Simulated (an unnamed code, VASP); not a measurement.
# Ge (Germanium) in two plane-wave programs, part 2 of 4

Wanted: the spread between two codes on one cell, functional and k mesh. Of the first pair: The structure shown is the start of the unnamed-code relaxation below; VASP solves that cell, so the two are compared at the walk's first step.

VASP 6.6.1 and the unnamed code.

So far: Set-up; the unnamed code: relaxation, r2SCAN.

**3. VASP: single point, r2SCAN, start cell, pair 1**

Level of this step: r2SCAN; plane waves and PAW (Ge_d) (VASP).

The same cell, functional, mesh and smearing now go to VASP, with its own data sets.

Lines of VASP's logs that name or quote its potential files are left out.

Input file INCAR:

```
SYSTEM = Ge
PREC = Accurate
ENCUT = 450
EDIFF = 1E-06
NELM = 120
ISMEAR = 0
SIGMA = 0.02
LREAL = .FALSE.
ALGO = Normal
METAGGA = R2SCAN
LASPH = .TRUE.
NBANDS = 20
LORBIT = 11
LWAVE = .FALSE.
LCHARG = .FALSE.
ISIF = 2
ISYM = 2
GGA_COMPAT = .FALSE.
EFERMI = MIDGAP
LMIXTAU = .TRUE.
KPAR = 2
```

Input file POSCAR:

```
Ge
1.0
   -0.0141850000      2.8227360000      2.8369210000
    2.8227360000     -0.0141850000      2.8369210000
    2.8085520000      2.8085520000      0.0000000000
Ge
2
Direct
    0.4999837852      0.4999837852      0.4999839917
    0.7500159504      0.7500159504      0.7500163616
```

Input file KPOINTS:

```
Points of the shifted mesh
1728
Reciprocal
 0.0416666667  0.0416666667  0.0416666667 1
 0.0416666667  0.0416666667  0.1250000000 1
 0.0416666667  0.0416666667  0.2083333333 1
 0.0416666667  0.0416666667  0.2916666667 1
 0.0416666667  0.0416666667  0.3750000000 1
 0.0416666667  0.0416666667  0.4583333333 1
 0.0416666667  0.0416666667  0.5416666667 1
 0.0416666667  0.0416666667  0.6250000000 1
 0.0416666667  0.0416666667  0.7083333333 1
 0.0416666667  0.0416666667  0.7916666667 1
 0.0416666667  0.0416666667  0.8750000000 1
 0.0416666667  0.0416666667  0.9583333333 1
 0.0416666667  0.1250000000  0.0416666667 1
 0.0416666667  0.1250000000  0.1250000000 1
 0.0416666667  0.1250000000  0.2083333333 1
 0.0416666667  0.1250000000  0.2916666667 1
 0.0416666667  0.1250000000  0.3750000000 1
 0.0416666667  0.1250000000  0.4583333333 1
 0.0416666667  0.1250000000  0.5416666667 1
 0.0416666667  0.1250000000  0.6250000000 1
 0.0416666667  0.1250000000  0.7083333333 1
 0.0416666667  0.1250000000  0.7916666667 1
 0.0416666667  0.1250000000  0.8750000000 1
 0.0416666667  0.1250000000  0.9583333333 1
 0.0416666667  0.2083333333  0.0416666667 1
 0.0416666667  0.2083333333  0.1250000000 1
 0.0416666667  0.2083333333  0.2083333333 1
 0.0416666667  0.2083333333  0.2916666667 1
 0.0416666667  0.2083333333  0.3750000000 1
 0.0416666667  0.2083333333  0.4583333333 1
 0.0416666667  0.2083333333  0.5416666667 1
 0.0416666667  0.2083333333  0.6250000000 1
 0.0416666667  0.2083333333  0.7083333333 1
 0.0416666667  0.2083333333  0.7916666667 1
 0.0416666667  0.2083333333  0.8750000000 1
 0.0416666667  0.2083333333  0.9583333333 1
 0.0416666667  0.2916666667  0.0416666667 1
 0.0416666667  0.2916666667  0.1250000000 1
 0.0416666667  0.2916666667  0.2083333333 1
 0.0416666667  0.2916666667  0.2916666667 1
 0.0416666667  0.2916666667  0.3750000000 1
 0.0416666667  0.2916666667  0.4583333333 1
 0.0416666667  0.2916666667  0.5416666667 1
 0.0416666667  0.2916666667  0.6250000000 1
 0.0416666667  0.2916666667  0.7083333333 1
 0.0416666667  0.2916666667  0.7916666667 1
 0.0416666667  0.2916666667  0.8750000000 1
 0.0416666667  0.2916666667  0.9583333333 1
 0.0416666667  0.3750000000  0.0416666667 1
 0.0416666667  0.3750000000  0.1250000000 1
 0.0416666667  0.3750000000  0.2083333333 1
 0.0416666667  0.3750000000  0.2916666667 1
 0.0416666667  0.3750000000  0.3750000000 1
 0.0416666667  0.3750000000  0.4583333333 1
 0.0416666667  0.3750000000  0.5416666667 1
 0.0416666667  0.3750000000  0.6250000000 1
 0.0416666667  0.3750000000  0.7083333333 1
 0.0416666667  0.3750000000  0.7916666667 1
 0.0416666667  0.3750000000  0.8750000000 1
 0.0416666667  0.3750000000  0.9583333333 1
 0.0416666667  0.4583333333  0.0416666667 1
 0.0416666667  0.4583333333  0.1250000000 1
 0.0416666667  0.4583333333  0.2083333333 1
 0.0416666667  0.4583333333  0.2916666667 1
 0.0416666667  0.4583333333  0.3750000000 1
 0.0416666667  0.4583333333  0.4583333333 1
 0.0416666667  0.4583333333  0.5416666667 1
 0.0416666667  0.4583333333  0.6250000000 1
 0.0416666667  0.4583333333  0.7083333333 1
 0.0416666667  0.4583333333  0.7916666667 1
 0.0416666667  0.4583333333  0.8750000000 1
 0.0416666667  0.4583333333  0.9583333333 1
 0.0416666667  0.5416666667  0.0416666667 1
 0.0416666667  0.5416666667  0.1250000000 1
 0.0416666667  0.5416666667  0.2083333333 1
 0.0416666667  0.5416666667  0.2916666667 1
 0.0416666667  0.5416666667  0.3750000000 1
 0.0416666667  0.5416666667  0.4583333333 1
 0.0416666667  0.5416666667  0.5416666667 1
 0.0416666667  0.5416666667  0.6250000000 1
 0.0416666667  0.5416666667  0.7083333333 1
 0.0416666667  0.5416666667  0.7916666667 1
 0.0416666667  0.5416666667  0.8750000000 1
 0.0416666667  0.5416666667  0.9583333333 1
 0.0416666667  0.6250000000  0.0416666667 1
 0.0416666667  0.6250000000  0.1250000000 1
 0.0416666667  0.6250000000  0.2083333333 1
 0.0416666667  0.6250000000  0.2916666667 1
 0.0416666667  0.6250000000  0.3750000000 1
 0.0416666667  0.6250000000  0.4583333333 1
 0.0416666667  0.6250000000  0.5416666667 1
 0.0416666667  0.6250000000  0.6250000000 1
 0.0416666667  0.6250000000  0.7083333333 1
 0.0416666667  0.6250000000  0.7916666667 1
 0.0416666667  0.6250000000  0.8750000000 1
 0.0416666667  0.6250000000  0.9583333333 1
 0.0416666667  0.7083333333  0.0416666667 1
 0.0416666667  0.7083333333  0.1250000000 1
 0.0416666667  0.7083333333  0.2083333333 1
 0.0416666667  0.7083333333  0.2916666667 1
 0.0416666667  0.7083333333  0.3750000000 1
 0.0416666667  0.7083333333  0.4583333333 1
 0.0416666667  0.7083333333  0.5416666667 1
 0.0416666667  0.7083333333  0.6250000000 1
 0.0416666667  0.7083333333  0.7083333333 1
 0.0416666667  0.7083333333  0.7916666667 1
 0.0416666667  0.7083333333  0.8750000000 1
 0.0416666667  0.7083333333  0.9583333333 1
 0.0416666667  0.7916666667  0.0416666667 1
 0.0416666667  0.7916666667  0.1250000000 1
 0.0416666667  0.7916666667  0.2083333333 1
 0.0416666667  0.7916666667  0.2916666667 1
[... 1390 lines left out ...]
 0.8750000000  0.4583333333  0.1250000000 1
 0.8750000000  0.4583333333  0.2083333333 1
 0.8750000000  0.4583333333  0.2916666667 1
 0.8750000000  0.4583333333  0.3750000000 1
 0.8750000000  0.4583333333  0.4583333333 1
 0.8750000000  0.4583333333  0.5416666667 1
 0.8750000000  0.4583333333  0.6250000000 1
 0.8750000000  0.4583333333  0.7083333333 1
 0.8750000000  0.4583333333  0.7916666667 1
 0.8750000000  0.4583333333  0.8750000000 1
 0.8750000000  0.4583333333  0.9583333333 1
 0.8750000000  0.5416666667  0.0416666667 1
 0.8750000000  0.5416666667  0.1250000000 1
 0.8750000000  0.5416666667  0.2083333333 1
 0.8750000000  0.5416666667  0.2916666667 1
 0.8750000000  0.5416666667  0.3750000000 1
 0.8750000000  0.5416666667  0.4583333333 1
 0.8750000000  0.5416666667  0.5416666667 1
 0.8750000000  0.5416666667  0.6250000000 1
 0.8750000000  0.5416666667  0.7083333333 1
 0.8750000000  0.5416666667  0.7916666667 1
 0.8750000000  0.5416666667  0.8750000000 1
 0.8750000000  0.5416666667  0.9583333333 1
 0.8750000000  0.6250000000  0.0416666667 1
 0.8750000000  0.6250000000  0.1250000000 1
 0.8750000000  0.6250000000  0.2083333333 1
 0.8750000000  0.6250000000  0.2916666667 1
 0.8750000000  0.6250000000  0.3750000000 1
 0.8750000000  0.6250000000  0.4583333333 1
 0.8750000000  0.6250000000  0.5416666667 1
 0.8750000000  0.6250000000  0.6250000000 1
 0.8750000000  0.6250000000  0.7083333333 1
 0.8750000000  0.6250000000  0.7916666667 1
 0.8750000000  0.6250000000  0.8750000000 1
 0.8750000000  0.6250000000  0.9583333333 1
 0.8750000000  0.7083333333  0.0416666667 1
 0.8750000000  0.7083333333  0.1250000000 1
 0.8750000000  0.7083333333  0.2083333333 1
 0.8750000000  0.7083333333  0.2916666667 1
 0.8750000000  0.7083333333  0.3750000000 1
 0.8750000000  0.7083333333  0.4583333333 1
 0.8750000000  0.7083333333  0.5416666667 1
 0.8750000000  0.7083333333  0.6250000000 1
 0.8750000000  0.7083333333  0.7083333333 1
 0.8750000000  0.7083333333  0.7916666667 1
 0.8750000000  0.7083333333  0.8750000000 1
 0.8750000000  0.7083333333  0.9583333333 1
 0.8750000000  0.7916666667  0.0416666667 1
 0.8750000000  0.7916666667  0.1250000000 1
 0.8750000000  0.7916666667  0.2083333333 1
 0.8750000000  0.7916666667  0.2916666667 1
 0.8750000000  0.7916666667  0.3750000000 1
 0.8750000000  0.7916666667  0.4583333333 1
 0.8750000000  0.7916666667  0.5416666667 1
 0.8750000000  0.7916666667  0.6250000000 1
 0.8750000000  0.7916666667  0.7083333333 1
 0.8750000000  0.7916666667  0.7916666667 1
 0.8750000000  0.7916666667  0.8750000000 1
 0.8750000000  0.7916666667  0.9583333333 1
 0.8750000000  0.8750000000  0.0416666667 1
 0.8750000000  0.8750000000  0.1250000000 1
 0.8750000000  0.8750000000  0.2083333333 1
 0.8750000000  0.8750000000  0.2916666667 1
 0.8750000000  0.8750000000  0.3750000000 1
 0.8750000000  0.8750000000  0.4583333333 1
 0.8750000000  0.8750000000  0.5416666667 1
 0.8750000000  0.8750000000  0.6250000000 1
 0.8750000000  0.8750000000  0.7083333333 1
 0.8750000000  0.8750000000  0.7916666667 1
 0.8750000000  0.8750000000  0.8750000000 1
 0.8750000000  0.8750000000  0.9583333333 1
 0.8750000000  0.9583333333  0.0416666667 1
 0.8750000000  0.9583333333  0.1250000000 1
 0.8750000000  0.9583333333  0.2083333333 1
 0.8750000000  0.9583333333  0.2916666667 1
 0.8750000000  0.9583333333  0.3750000000 1
 0.8750000000  0.9583333333  0.4583333333 1
 0.8750000000  0.9583333333  0.5416666667 1
 0.8750000000  0.9583333333  0.6250000000 1
 0.8750000000  0.9583333333  0.7083333333 1
 0.8750000000  0.9583333333  0.7916666667 1
 0.8750000000  0.9583333333  0.8750000000 1
 0.8750000000  0.9583333333  0.9583333333 1
 0.9583333333  0.0416666667  0.0416666667 1
 0.9583333333  0.0416666667  0.1250000000 1
 0.9583333333  0.0416666667  0.2083333333 1
 0.9583333333  0.0416666667  0.2916666667 1
 0.9583333333  0.0416666667  0.3750000000 1
 0.9583333333  0.0416666667  0.4583333333 1
 0.9583333333  0.0416666667  0.5416666667 1
 0.9583333333  0.0416666667  0.6250000000 1
 0.9583333333  0.0416666667  0.7083333333 1
 0.9583333333  0.0416666667  0.7916666667 1
 0.9583333333  0.0416666667  0.8750000000 1
 0.9583333333  0.0416666667  0.9583333333 1
 0.9583333333  0.1250000000  0.0416666667 1
 0.9583333333  0.1250000000  0.1250000000 1
 0.9583333333  0.1250000000  0.2083333333 1
 0.9583333333  0.1250000000  0.2916666667 1
 0.9583333333  0.1250000000  0.3750000000 1
 0.9583333333  0.1250000000  0.4583333333 1
 0.9583333333  0.1250000000  0.5416666667 1
 0.9583333333  0.1250000000  0.6250000000 1
 0.9583333333  0.1250000000  0.7083333333 1
 0.9583333333  0.1250000000  0.7916666667 1
 0.9583333333  0.1250000000  0.8750000000 1
 0.9583333333  0.1250000000  0.9583333333 1
 0.9583333333  0.2083333333  0.0416666667 1
 0.9583333333  0.2083333333  0.1250000000 1
 0.9583333333  0.2083333333  0.2083333333 1
 0.9583333333  0.2083333333  0.2916666667 1
 0.9583333333  0.2083333333  0.3750000000 1
 0.9583333333  0.2083333333  0.4583333333 1
 0.9583333333  0.2083333333  0.5416666667 1
 0.9583333333  0.2083333333  0.6250000000 1
 0.9583333333  0.2083333333  0.7083333333 1
 0.9583333333  0.2083333333  0.7916666667 1
 0.9583333333  0.2083333333  0.8750000000 1
 0.9583333333  0.2083333333  0.9583333333 1
 0.9583333333  0.2916666667  0.0416666667 1
 0.9583333333  0.2916666667  0.1250000000 1
 0.9583333333  0.2916666667  0.2083333333 1
 0.9583333333  0.2916666667  0.2916666667 1
 0.9583333333  0.2916666667  0.3750000000 1
 0.9583333333  0.2916666667  0.4583333333 1
 0.9583333333  0.2916666667  0.5416666667 1
 0.9583333333  0.2916666667  0.6250000000 1
 0.9583333333  0.2916666667  0.7083333333 1
 0.9583333333  0.2916666667  0.7916666667 1
 0.9583333333  0.2916666667  0.8750000000 1
 0.9583333333  0.2916666667  0.9583333333 1
 0.9583333333  0.3750000000  0.0416666667 1
 0.9583333333  0.3750000000  0.1250000000 1
 0.9583333333  0.3750000000  0.2083333333 1
 0.9583333333  0.3750000000  0.2916666667 1
 0.9583333333  0.3750000000  0.3750000000 1
 0.9583333333  0.3750000000  0.4583333333 1
 0.9583333333  0.3750000000  0.5416666667 1
 0.9583333333  0.3750000000  0.6250000000 1
 0.9583333333  0.3750000000  0.7083333333 1
 0.9583333333  0.3750000000  0.7916666667 1
 0.9583333333  0.3750000000  0.8750000000 1
 0.9583333333  0.3750000000  0.9583333333 1
 0.9583333333  0.4583333333  0.0416666667 1
 0.9583333333  0.4583333333  0.1250000000 1
 0.9583333333  0.4583333333  0.2083333333 1
 0.9583333333  0.4583333333  0.2916666667 1
 0.9583333333  0.4583333333  0.3750000000 1
 0.9583333333  0.4583333333  0.4583333333 1
 0.9583333333  0.4583333333  0.5416666667 1
 0.9583333333  0.4583333333  0.6250000000 1
 0.9583333333  0.4583333333  0.7083333333 1
 0.9583333333  0.4583333333  0.7916666667 1
 0.9583333333  0.4583333333  0.8750000000 1
 0.9583333333  0.4583333333  0.9583333333 1
 0.9583333333  0.5416666667  0.0416666667 1
 0.9583333333  0.5416666667  0.1250000000 1
 0.9583333333  0.5416666667  0.2083333333 1
 0.9583333333  0.5416666667  0.2916666667 1
 0.9583333333  0.5416666667  0.3750000000 1
 0.9583333333  0.5416666667  0.4583333333 1
 0.9583333333  0.5416666667  0.5416666667 1
 0.9583333333  0.5416666667  0.6250000000 1
 0.9583333333  0.5416666667  0.7083333333 1
 0.9583333333  0.5416666667  0.7916666667 1
 0.9583333333  0.5416666667  0.8750000000 1
 0.9583333333  0.5416666667  0.9583333333 1
 0.9583333333  0.6250000000  0.0416666667 1
 0.9583333333  0.6250000000  0.1250000000 1
 0.9583333333  0.6250000000  0.2083333333 1
 0.9583333333  0.6250000000  0.2916666667 1
 0.9583333333  0.6250000000  0.3750000000 1
 0.9583333333  0.6250000000  0.4583333333 1
 0.9583333333  0.6250000000  0.5416666667 1
 0.9583333333  0.6250000000  0.6250000000 1
 0.9583333333  0.6250000000  0.7083333333 1
 0.9583333333  0.6250000000  0.7916666667 1
 0.9583333333  0.6250000000  0.8750000000 1
 0.9583333333  0.6250000000  0.9583333333 1
 0.9583333333  0.7083333333  0.0416666667 1
 0.9583333333  0.7083333333  0.1250000000 1
 0.9583333333  0.7083333333  0.2083333333 1
 0.9583333333  0.7083333333  0.2916666667 1
 0.9583333333  0.7083333333  0.3750000000 1
 0.9583333333  0.7083333333  0.4583333333 1
 0.9583333333  0.7083333333  0.5416666667 1
 0.9583333333  0.7083333333  0.6250000000 1
 0.9583333333  0.7083333333  0.7083333333 1
 0.9583333333  0.7083333333  0.7916666667 1
 0.9583333333  0.7083333333  0.8750000000 1
 0.9583333333  0.7083333333  0.9583333333 1
 0.9583333333  0.7916666667  0.0416666667 1
 0.9583333333  0.7916666667  0.1250000000 1
 0.9583333333  0.7916666667  0.2083333333 1
 0.9583333333  0.7916666667  0.2916666667 1
 0.9583333333  0.7916666667  0.3750000000 1
 0.9583333333  0.7916666667  0.4583333333 1
 0.9583333333  0.7916666667  0.5416666667 1
 0.9583333333  0.7916666667  0.6250000000 1
 0.9583333333  0.7916666667  0.7083333333 1
 0.9583333333  0.7916666667  0.7916666667 1
 0.9583333333  0.7916666667  0.8750000000 1
 0.9583333333  0.7916666667  0.9583333333 1
 0.9583333333  0.8750000000  0.0416666667 1
 0.9583333333  0.8750000000  0.1250000000 1
 0.9583333333  0.8750000000  0.2083333333 1
 0.9583333333  0.8750000000  0.2916666667 1
 0.9583333333  0.8750000000  0.3750000000 1
 0.9583333333  0.8750000000  0.4583333333 1
 0.9583333333  0.8750000000  0.5416666667 1
 0.9583333333  0.8750000000  0.6250000000 1
 0.9583333333  0.8750000000  0.7083333333 1
 0.9583333333  0.8750000000  0.7916666667 1
 0.9583333333  0.8750000000  0.8750000000 1
 0.9583333333  0.8750000000  0.9583333333 1
 0.9583333333  0.9583333333  0.0416666667 1
 0.9583333333  0.9583333333  0.1250000000 1
 0.9583333333  0.9583333333  0.2083333333 1
 0.9583333333  0.9583333333  0.2916666667 1
 0.9583333333  0.9583333333  0.3750000000 1
 0.9583333333  0.9583333333  0.4583333333 1
 0.9583333333  0.9583333333  0.5416666667 1
 0.9583333333  0.9583333333  0.6250000000 1
 0.9583333333  0.9583333333  0.7083333333 1
 0.9583333333  0.9583333333  0.7916666667 1
 0.9583333333  0.9583333333  0.8750000000 1
 0.9583333333  0.9583333333  0.9583333333 1
```

The projector-augmented-wave data sets are Ge_d (PBE family, release 64).

Launch:

```console
mpirun -np 2 vasp_std
```

The program printed:

```text
[banner, memory and clock lines left out]
running    2 mpi-ranks, on    1 nodes
 distrk:  each k-point on    1 cores,    2 groups
 distr:  one band on    1 cores,    1 groups

 POSCAR found type information on POSCAR Ge
 POSCAR found :  1 types and       2 ions
|                                                                             |
|               ----> ADVICE to this user running VASP <----                  |
|                                                                             |
|     You enforced a specific xc type in the INCAR file but a different       |
|     [... a line on the potential file left out ...]
|     I HOPE YOU KNOW WHAT YOU ARE DOING!                                     |
|                                                                             |

 LDA part: xc-table for (None), standard interpolation
 POSCAR, INCAR and KPOINTS ok, starting setup
 FFT: planning ... GRIDC
 FFT: planning ... GRID_SOFT
 FFT: planning ... GRID
 WAVECAR not read
 entering main loop
       N       E                     dE             d eps       ncg     rms          rms(c)
DAV:   1     0.159964200708E+03    0.15996E+03   -0.14305E+04 74384   0.365E+03
DAV:   2    -0.536276343199E+01   -0.16533E+03   -0.16095E+03 69276   0.573E+02
DAV:   3    -0.296588096368E+02   -0.24296E+02   -0.24142E+02 78012   0.143E+02
DAV:   4    -0.304219998642E+02   -0.76319E+00   -0.76274E+00 77652   0.301E+01
DAV:   5    -0.304348361253E+02   -0.12836E-01   -0.12836E-01 77484   0.423E+00    0.337E+00
DAV:   6    -0.277372762359E+02    0.26976E+01   -0.35660E-01 75772   0.105E+01    0.196E+00
DAV:   7    -0.279493778332E+02   -0.21210E+00   -0.32306E-01 91336   0.832E+00    0.324E-01
DAV:   8    -0.277450894486E+02    0.20429E+00   -0.12692E-01 73964   0.477E+00    0.128E-01
DAV:   9    -0.277339674538E+02    0.11122E-01   -0.42385E-03 77756   0.685E-01    0.114E-01
DAV:  10    -0.277344987124E+02   -0.53126E-03   -0.14767E-03 88084   0.658E-01    0.632E-02
DAV:  11    -0.277363313866E+02   -0.18327E-02   -0.45968E-03 70152   0.786E-01    0.259E-02
DAV:  12    -0.277374747812E+02   -0.11434E-02   -0.27931E-04 72296   0.193E-01    0.185E-02
DAV:  13    -0.277375572165E+02   -0.82435E-04   -0.34814E-05 77784   0.541E-02    0.140E-02
DAV:  14    -0.277377641384E+02   -0.20692E-03   -0.27622E-05 70272   0.598E-02    0.427E-03
DAV:  15    -0.277377991368E+02   -0.34998E-04   -0.15557E-05 71236   0.492E-02    0.286E-03
DAV:  16    -0.277377993903E+02   -0.25348E-06   -0.11406E-06 60852   0.116E-02
   1 F= -.27737799E+02 E0= -.27737799E+02  d E =-.278356E-62
```

(Part 2 of 4 ends here.)

[Lines on the potential files, build, host, timing and source positions are cut from VASP's logs without a mark.]

[Logs are printed without paths, hosts, clocks, repeated set-up lines and the standing remarks that a program may print on its own settings, such as how far it seeks lower states.]

[Hosts, paths, dates, database ids (printed as entryN), source tags and the programs' standing remarks are cut or masked in the printed files.]

[VASP runs that did not converge can be left out without a line of their own.]
